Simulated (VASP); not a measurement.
TiMo: equation of state with PBEsol

Crystal: TiMo.

```
Mo Ti
1.0
     1.55971   -2.32531    0.00000
     1.55971    2.32531    0.00000
     0.00000    0.00000    4.23864
Mo Ti
1 1
Cartesian
  3.1194 0.0000 0.0000
  1.5597 0.0000 2.1193
```

The cell comes from a database or a generator and needn't be the stable form of this composition.

- Program: VASP 6.6.1
- Task: equation of state
- Functional: PBEsol
- Potentials or basis: VASP PAW PBE potentials, release 64 (Mo_sv, Ti_sv)
- Cutoff: 520 eV
- k mesh: 8 × 8 × 6
- Occupations: fermi-dirac, width 0.05 eV
- Spin: no spin polarisation

```json
{"Equilibrium volume": "15.39 Å³/atom", "Bulk modulus at fixed shape and positions": "190 GPa", "Pressure derivative of the bulk modulus": "3.9 (rough: it moves with the points fitted)"}
```

Energy against volume, from the lowest point:
```tsv
volume (Å³/atom)	energy (meV/atom)
14.758	16.35
15.065	4.13
15.373	0.00
15.680	3.20
15.988	13.06
```

All runs of the series together: 5.1 min on 1 thread of Intel(R) Xeon(R) Platinum 8488C (Sapphire Rapids), on a shared host.

Caveat: the cell was scaled at fixed shape and fractional positions, which overstates the stiffness of a crystal with free parameters, most of all of layers and chains; the PAW data sets were made with another functional, which shifts forces and pressure a little.
